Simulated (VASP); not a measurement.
# ZrZn (Pm-3m) in VASP: notebook

Runs on ZrZn. Level: PBEsol. Tasks: electric field gradients.

Program: VASP 6.6.1. These are calculated values, not measurements. Logs are shortened: lines on timing, memory, paths and dates and some standing lists are left out, and cuts for length are marked.

## (1) The cell of the first run

It takes space group Pm-3m (No. 221, cubic). Conventional cell: a = 3.336 Å, b = 3.336 Å, c = 3.336 Å, α = 90.00°, β = 90.00°, γ = 90.00°. Zr (site symmetry m-3m) has 8 Zn at 2.89 Å and 6 Zr at 3.34 Å within 3.8 Å. Within 3.8 Å of Zn (site symmetry m-3m) lie 8 Zr at 2.89 Å and 6 Zn at 3.34 Å.

## (2) Electric field gradients, PBEsol

INCAR reads:

```
PREC = Accurate
ENCUT = 520
EDIFF = 1E-8
ISMEAR = -1
SIGMA = 0.08
LREAL = F
LASPH = T
NELM = 60
ALGO = Normal
ISIF = 2
LWAVE = F
LCHARG = F
GGA = PS
LEFG = T
NBANDS = 19
```

KPOINTS reads:

```
Automatic mesh
0
Gamma
  10 10 10
```

POSCAR reads:

```
ZrZn
1.0
    3.3360000000      0.0000000000      0.0000000000
    0.0000000000      3.3360000000      0.0000000000
    0.0000000000      0.0000000000      3.3360000000
Zr Zn
1 1
Direct
    0.5000000000      0.5000000000      0.5000000000
    0.0000000000      0.0000000000      0.0000000000
```

Potentials or basis: VASP PAW PBE potentials, release 64 (Zr_sv, Zn).

The run is started by

```
$ cat potpaw_PBE.64/Zr_sv/POTCAR potpaw_PBE.64/Zn/POTCAR > POTCAR
$ mpirun -np 1 vasp_std > vasp.out
```

OUTCAR:

```text
PREC = Accurate
   ENCUT = 520
   EDIFF = 1E-8
   ISMEAR = -1
   LREAL = F
   LASPH = T
   NELM = 60
   ISIF = 2
   GGA = PS

 ion  position               nearest neighbor table
   1  0.500  0.500  0.500-   2 2.89   2 2.89   2 2.89   2 2.89   2 2.89   2 2.89   2 2.89   2 2.89

   2  0.000  0.000  0.000-   1 2.89   1 2.89   1 2.89   1 2.89   1 2.89   1 2.89   1 2.89   1 2.89

  LATTYP: Found a simple cubic cell.
 ALAT       =     3.3360000000

  Lattice vectors:

 A1 = (   3.3360000000,   0.0000000000,   0.0000000000)
 A2 = (   0.0000000000,   3.3360000000,   0.0000000000)
 A3 = (   0.0000000000,   0.0000000000,   3.3360000000)

Analysis of symmetry for initial positions (statically):
=====================================================================
 Subroutine PRICEL returns:
 Original cell was already a primitive cell.

 Routine SETGRP: Setting up the symmetry group for a
 simple cubic supercell.

 Subroutine GETGRP returns: Found 48 space group operations
 (whereof 48 operations were pure point group operations)
 out of a pool of 48 trial point group operations.

The static configuration has the point symmetry O_h .

Analysis of symmetry for dynamics (positions and initial velocities):
=====================================================================
 Subroutine PRICEL returns:
 Original cell was already a primitive cell.

 Routine SETGRP: Setting up the symmetry group for a
 simple cubic supercell.

 Subroutine GETGRP returns: Found 48 space group operations
 (whereof 48 operations were pure point group operations)
 out of a pool of 48 trial point group operations.

The dynamic configuration has the point symmetry O_h .

 Subroutine INISYM returns: Found 48 space group operations
 (whereof 48 operations are pure point group operations),
 and found     1 'primitive' translations

----------------------------------------------------------------------------------------

                                     Primitive cell

  volume of cell :      37.1260

  direct lattice vectors                    reciprocal lattice vectors
     3.336000000  0.000000000  0.000000000     0.299760192  0.000000000  0.000000000
     0.000000000  3.336000000  0.000000000     0.000000000  0.299760192  0.000000000
     0.000000000  0.000000000  3.336000000     0.000000000  0.000000000  0.299760192

  length of vectors
     3.336000000  3.336000000  3.336000000     0.299760192  0.299760192  0.299760192

  position of ions in fractional coordinates (direct lattice)
[... 8 lines left out ...]
----------------------------------------------------------------------------------------

 KPOINTS: Automatic mesh

Automatic generation of k-mesh.
 Grid dimensions read from file:
 generate k-points for:   10   10   10

 Generating k-lattice:

  Cartesian coordinates                     Fractional coordinates (reciprocal lattice)
     0.029976019  0.000000000  0.000000000     0.100000000  0.000000000  0.000000000
     0.000000000  0.029976019  0.000000000     0.000000000  0.100000000  0.000000000
     0.000000000  0.000000000  0.029976019     0.000000000  0.000000000  0.100000000

  Length of vectors
     0.029976019  0.029976019  0.029976019

  Shift w.r.t. Gamma in fractional coordinates (k-lattice)
     0.000000000  0.000000000  0.000000000

 Subroutine IBZKPT returns following result:
 ===========================================

 Found     56 irreducible k-points:

 Following reciprocal coordinates:
            Coordinates               Weight
  0.000000  0.000000  0.000000      1.000000
  0.100000  0.000000  0.000000      6.000000
  0.200000  0.000000  0.000000      6.000000
  0.300000  0.000000  0.000000      6.000000
  0.400000  0.000000  0.000000      6.000000
  0.500000  0.000000  0.000000      3.000000
[... 16 lines left out ...]
  0.200000  0.100000  0.100000     24.000000
  0.300000  0.100000  0.100000     24.000000
 [... further k-points ...]
   k-points           NKPTS =     56   k-points in BZ     NKDIM =     56   number of bands    NBANDS=     19
   number of dos      NEDOS =    301   number of ions     NIONS =      2
   total plane-waves  NPLWV =  21952
   dimension x,y,z NGX =    28 NGY =   28 NGZ =   28
   dimension x,y,z NGXF=    56 NGYF=   56 NGZF=   56
   ions per type =               1   1
   NGX,Y,Z   is equivalent  to a cutoff of  13.95, 13.95, 13.95 a.u.
   NGXF,Y,Z  is equivalent  to a cutoff of  27.91, 27.91, 27.91 a.u.
 SYSTEM =  unknown system
   PREC   = accura    normal or accurate (medium, high low for compatibility)
   ISTART =      0    job   : 0-new  1-cont  2-samecut
   ICHARG =      2    charge: 1-file 2-atom 10-const
   ISPIN  =      1    spin polarized calculation?
   LNONCOLLINEAR =      F non collinear calculations
   LSORBIT =      F    spin-orbit coupling
   LASPH  =      T    aspherical Exc in radial PAW
   ENCUT  =  520.0 eV  38.22 Ry    6.18 a.u.   6.20  6.20  6.20*2*pi/ulx,y,z
   NELM   =     60;   NELMIN=  2; NELMDL= -5     # of ELM steps
   EDIFF  = 0.1E-07   stopping-criterion for ELM
   LREAL  =      F    real-space projection
   EDIFFG = 0.1E-06   stopping-criterion for IOM
   NSW    =      0    number of steps for IOM
   IBRION =     -1    ionic relax: 0-MD 1-quasi-New 2-CG
   NFREE  =      0    steps in history (QN), initial steepest desc. (CG)
   ISIF   =      2    stress and relaxation
   ISYM   =      2    0-nonsym 1-usesym 2-fastsym
   POTIM  = 0.5000    time-step for ionic-motion
   TEBEG  =    0.0;   TEEND  =   0.0 temperature during run
   PSTRESS=    0.0 pullay stress
   NELECT =      24.0000    total number of electrons
   NUPDOWN=      -1.0000    fix difference up-down
   EMIN   =  10.00;   EMAX   =-10.00  energy-range for DOS
   EFERMI =   0.00;   METHOD = LEGACY
   ISMEAR =    -1;   SIGMA  =   0.08  broadening in eV -4-tet -1-fermi 0-gaus
   EFERMI_NEDOS =   21; number of points for ismear=-14 and -15
   IALGO  =     38    algorithm
   IMIX   =      4    mixing-type and parameters
     AMIX     =   0.40;   BMIX     =  1.00
     AMIX_MAG =   1.60;   BMIX_MAG =  1.00
  volume/ion in A,a.u.               =      18.56       125.27
  Fermi-wavevector in a.u.,A,eV,Ry     =   1.415530  2.674965 27.262352  2.003726
  Thomas-Fermi vector in A             =   2.536959
   LORBIT       =      0    0 simple, 1 ext, 2 COOP (PROOUT), +10 PAW based schemes
   GGA     = PS    functional components
   LHFCALC =     F    Hartree Fock is set to
   AEXX    =    0.0000 exact exchange contribution
   IVDW    =     0    specifies the selected vdW correction
   LEPSILON=     F    determine dielectric tensor
   LRPA    =     F    only Hartree local field effects (RPA)
 non-spin polarized calculation
  energy-cutoff  :      520.00
  volume of cell :       37.13
 maximum number of plane-waves:      1021
 NGX is ok and might be reduce to    28
   NGX = 13   NGY = 13   NGZ = 13

 number of electron      23.9999992 magnetization

 Free energy of the ion-electron system (eV)
  ---------------------------------------------------
  ext. energy  EPLUGINS =         0.00000000
  ---------------------------------------------------
  free energy    TOTEN  =       -11.25378896 eV

  energy without entropy =      -11.23944197  energy(sigma->0) =      -11.24661546

 E-fermi :   6.6532     XC(G=0): -11.5894

 val. band max:        6.5482058004   @ k =   0.5000   0.2000   0.0000
 cond. band min:       6.6954879210   @ k =   0.5000   0.3000   0.0000
 fundamental gap:      0.1472821206
 Fermi energy:         6.6531704632

 k-point     1 :       0.0000    0.0000    0.0000
  band No.  band energies     occupation
      1     -42.1606      2.00000
      2     -20.0467      2.00000
      3     -20.0467      2.00000
      4     -20.0467      2.00000
      5      -1.2257      2.00000
      6      -0.6236      2.00000
[... 11 lines left out ...]
     18      12.1074      0.00000
     19      17.8648      0.00000

 k-point     2 :       0.1000    0.0000    0.0000
  band No.  band energies     occupation
      1     -42.1577      2.00000
      2     -20.0848      2.00000
      3     -20.0435      2.00000
      4     -20.0435      2.00000
      5      -1.0566      2.00000
      6      -0.6107      2.00000
[... 476 lines left out ...]
 k-point    24 :       0.3000    0.1000    0.1000
  band No.  band energies     occupation
      1     -42.1351      2.00000
      2     -20.2935      2.00000
      3     -20.0595      2.00000
      4     -20.0563      2.00000
      5      -0.4999      2.00000
      6      -0.4272      2.00000
[... 11 lines left out ...]
     18      15.1272      0.00000
     19      17.3916      0.00000

 [... further k-points ...]

------------------------ aborting loop because EDIFF is reached ----------------------------------------

  FORCE on cell =-STRESS in cart. coord.  units (eV):
  Direction    XX          YY          ZZ          XY          YZ          ZX
  --------------------------------------------------------------------------------------
  -------------------------------------------------------------------------------------
  Total       -0.9380874     -0.9380874     -0.9380874     -0.0000000     -0.0000000      0.0000000
  in kB      -40.4832865    -40.4832865    -40.4832865     -0.0000000     -0.0000000      0.0000000
  external PRESSURE =     -40.4832865 kB  Pullay stress =       0.0000000 kB

 VOLUME and BASIS-vectors are now :
 -----------------------------------------------------------------------------
  energy-cutoff  :      520.00
  volume of cell :       37.13
      direct lattice vectors                 reciprocal lattice vectors
     3.336000000  0.000000000  0.000000000     0.299760192  0.000000000  0.000000000
     0.000000000  3.336000000  0.000000000     0.000000000  0.299760192  0.000000000
     0.000000000  0.000000000  3.336000000     0.000000000  0.000000000  0.299760192

 POSITION                                       TOTAL-FORCE (eV/Angst)
 -----------------------------------------------------------------------------------
      1.66800      1.66800      1.66800         0.000000      0.000000      0.000000
      0.00000      0.00000      0.00000         0.000000      0.000000      0.000000
 -----------------------------------------------------------------------------------
    total drift:                               -0.000000      0.000000      0.000000

  FREE ENERGIE OF THE ION-ELECTRON SYSTEM (eV)
  ---------------------------------------------------
  free  energy   TOTEN  =       -11.2537889556 eV

  energy  without entropy=      -11.2394419657  energy(sigma->0) =      -11.24661546

 Electric field gradients (V/A^2)
---------------------------------------------------------------------
 ion       V_xx      V_yy      V_zz      V_xy      V_xz      V_yz
---------------------------------------------------------------------
   1       0.000    -0.000     0.000     0.000    -0.000     0.000
   2      -0.000    -0.000    -0.000     0.000    -0.000    -0.000
---------------------------------------------------------------------

 Electric field gradients after diagonalization (V/A^2)
 (convention: |V_zz| > |V_xx| > |V_yy|)
----------------------------------------------------------------------
 ion       V_xx      V_yy      V_zz     asymmetry (V_yy - V_xx)/ V_zz
----------------------------------------------------------------------
   1       0.000    -0.000     0.000      -0.433
   2      -0.000    -0.000    -0.000      -0.276
----------------------------------------------------------------------

           NMR quadrupolar parameters

 Cq : quadrupolar parameter    Cq=e*Q*V_zz/h
 eta: asymmetry parameters     (V_yy - V_xx)/ V_zz
 Q  : nuclear electric quadrupole moment in mb (millibarn)
----------------------------------------------------------------------
 ion       Cq(MHz)       eta       Q (mb)
----------------------------------------------------------------------
   1       0.000      -0.433       1.000
   2      -0.000      -0.276       1.000
----------------------------------------------------------------------
```

Wall time 18 s (1 thread of Intel Xeon 6975P-C (Granite Rapids), shared host); peak memory 0.18 GiB.

What came out:

| Item | Value |
| --- | --- |
| Free energy | -11.2538 eV |
| Pressure | -4.0 GPa |
| Band gap on the k mesh | zero (bands 12 and 13 overlap by 0.32 eV) |
| Largest electric field gradient by atom | zero within the noise of the run |

Caveat: the cell is stretched beyond the rest volume of this level; the PAW data sets were made with another functional, which shifts forces and pressure a little.

## (3) Electric field gradients, PBEsol (17.45 Å³/atom)

This run uses another cell than the first one, of 17.45 Å³/atom.

INCAR: that of step 2 with these lines changed.

```diff
@@ -7,3 +7,3 @@
 LASPH = T
-NELM = 60
+NELM = 100
 ALGO = Normal
```

KPOINTS reads:

```
regular mesh
0
Gamma
  10 10 10
```

POSCAR reads:

```
ZrZn
1.0
    3.2678992587      0.0000000000      0.0000000000
    0.0000000000      3.2678992587      0.0000000000
    0.0000000000      0.0000000000      3.2678992587
Zr Zn
1 1
Direct
    0.5000000000      0.5000000000      0.5000000000
    0.0000000000      0.0000000000      0.0000000000
```

Potentials or basis: VASP PAW PBE potentials, release 64 (Zr_sv, Zn).

The run is started by

```
$ cat potpaw_PBE.64/Zr_sv/POTCAR potpaw_PBE.64/Zn/POTCAR > POTCAR
$ mpirun -np 1 vasp_std > vasp.out
```

OUTCAR:

```text
PREC = Accurate
   ENCUT = 520
   EDIFF = 1E-8
   ISMEAR = -1
   LREAL = F
   LASPH = T
   NELM = 100
   ISIF = 2
   GGA = PS

 ion  position               nearest neighbor table
   1  0.500  0.500  0.500-   2 2.83   2 2.83   2 2.83   2 2.83   2 2.83   2 2.83   2 2.83   2 2.83

   2  0.000  0.000  0.000-   1 2.83   1 2.83   1 2.83   1 2.83   1 2.83   1 2.83   1 2.83   1 2.83

  LATTYP: Found a simple cubic cell.
 ALAT       =     3.2678992587

  Lattice vectors:

 A1 = (   3.2678992587,   0.0000000000,   0.0000000000)
 A2 = (   0.0000000000,   3.2678992587,   0.0000000000)
 A3 = (   0.0000000000,   0.0000000000,   3.2678992587)

Analysis of symmetry for initial positions (statically):
=====================================================================
 Subroutine PRICEL returns:
 Original cell was already a primitive cell.

 Routine SETGRP: Setting up the symmetry group for a
 simple cubic supercell.

 Subroutine GETGRP returns: Found 48 space group operations
 (whereof 48 operations were pure point group operations)
[... 716 lines left out ...]
     0.000000000  3.267899259  0.000000000     0.000000000  0.306006985  0.000000000
     0.000000000  0.000000000  3.267899259     0.000000000  0.000000000  0.306006985

 POSITION                                       TOTAL-FORCE (eV/Angst)
 -----------------------------------------------------------------------------------
      1.63395      1.63395      1.63395         0.000000      0.000000      0.000000
      0.00000      0.00000      0.00000         0.000000      0.000000      0.000000
 -----------------------------------------------------------------------------------
    total drift:                                0.000000      0.000000     -0.000000

  FREE ENERGIE OF THE ION-ELECTRON SYSTEM (eV)
  ---------------------------------------------------
  free  energy   TOTEN  =       -11.2626745309 eV

  energy  without entropy=      -11.2493983847  energy(sigma->0) =      -11.25603646

 Electric field gradients (V/A^2)
---------------------------------------------------------------------
 ion       V_xx      V_yy      V_zz      V_xy      V_xz      V_yz
---------------------------------------------------------------------
   1      -0.000     0.000    -0.000    -0.000    -0.000    -0.000
   2       0.000    -0.000    -0.000     0.000    -0.000    -0.000
---------------------------------------------------------------------

 Electric field gradients after diagonalization (V/A^2)
 (convention: |V_zz| > |V_xx| > |V_yy|)
----------------------------------------------------------------------
 ion       V_xx      V_yy      V_zz     asymmetry (V_yy - V_xx)/ V_zz
----------------------------------------------------------------------
   1       0.000    -0.000    -0.000       0.565
   2      -0.000    -0.000     0.000       0.832
----------------------------------------------------------------------

           NMR quadrupolar parameters

 Cq : quadrupolar parameter    Cq=e*Q*V_zz/h
 eta: asymmetry parameters     (V_yy - V_xx)/ V_zz
 Q  : nuclear electric quadrupole moment in mb (millibarn)
----------------------------------------------------------------------
 ion       Cq(MHz)       eta       Q (mb)
----------------------------------------------------------------------
   1      -0.000       0.565       1.000
   2       0.000       0.832       1.000
----------------------------------------------------------------------
```

OSZICAR:

```text
N       E                     dE             d eps       ncg     rms          rms(c)
DAV:   1     0.188158347237E+03    0.18816E+03   -0.12820E+04  2160   0.165E+03
DAV:   2     0.176405579087E+01   -0.18639E+03   -0.18056E+03  2241   0.374E+02
DAV:   3    -0.114104771133E+02   -0.13175E+02   -0.13032E+02  3182   0.933E+01
DAV:   4    -0.119714200278E+02   -0.56094E+00   -0.55677E+00  2806   0.124E+01
DAV:   5    -0.119819557767E+02   -0.10536E-01   -0.10533E-01  2648   0.172E+00    0.128E+01
DAV:   6    -0.113459752241E+02    0.63598E+00   -0.16651E+00  2636   0.207E+01    0.555E+00
DAV:   7    -0.112728228699E+02    0.73152E-01   -0.37996E-01  2919   0.641E+00    0.128E+00
DAV:   8    -0.112641976757E+02    0.86252E-02   -0.39178E-02  2486   0.295E+00    0.738E-01
DAV:   9    -0.112627546252E+02    0.14431E-02   -0.92412E-03  2554   0.963E-01    0.547E-02
DAV:  10    -0.112626669244E+02    0.87701E-04   -0.72761E-04  2603   0.242E-01    0.470E-02
DAV:  11    -0.112626743254E+02   -0.74010E-05   -0.28823E-05  2737   0.788E-02    0.651E-03
DAV:  12    -0.112626745640E+02   -0.23860E-06   -0.29741E-06  2683   0.234E-02    0.106E-03
DAV:  13    -0.112626745373E+02    0.26673E-07   -0.13742E-07  2862   0.449E-03    0.295E-04
DAV:  14    -0.112626745309E+02    0.64001E-08   -0.18256E-08  1962   0.137E-03
   1 F= -.11262675E+02 E0= -.11256036E+02  d E =-.132761E-01
```

stdout:

```text
POSCAR found type information on POSCAR ZrZn
 POSCAR found :  2 types and       2 ions
 scaLAPACK will be used
 -----------------------------------------------------------------------------
|                                                                             |
|                                                                             |
|     You enforced a specific xc type in the INCAR file but a different       |
|     I HOPE YOU KNOW WHAT YOU ARE DOING!                                     |
|                                                                             |
 -----------------------------------------------------------------------------

 LDA part: xc-table for (Slater+PW92), standard interpolation
 POSCAR, INCAR and KPOINTS ok, starting setup
 FFT: planning ... GRIDC
 FFT: planning ... GRID_SOFT
 FFT: planning ... GRID
 WAVECAR not read
 entering main loop
ion   1

ion   2
```

Wall time 23 s (1 thread of Intel Xeon 6975P-C, shared host); peak memory 0.16 GiB.

Results:

```
Free energy                             : -11.2627 eV
Pressure                                : 3.0 GPa
Band gap on the k mesh                  : zero (bands 12 and 13 overlap by 0.31 eV)
Largest electric field gradient by atom : zero within the noise of the run
```

Caveat: the cell is squeezed below the rest volume of this level; the PAW data sets were made with another functional, which shifts forces and pressure a little.

(Continued in part 2 of 2.)
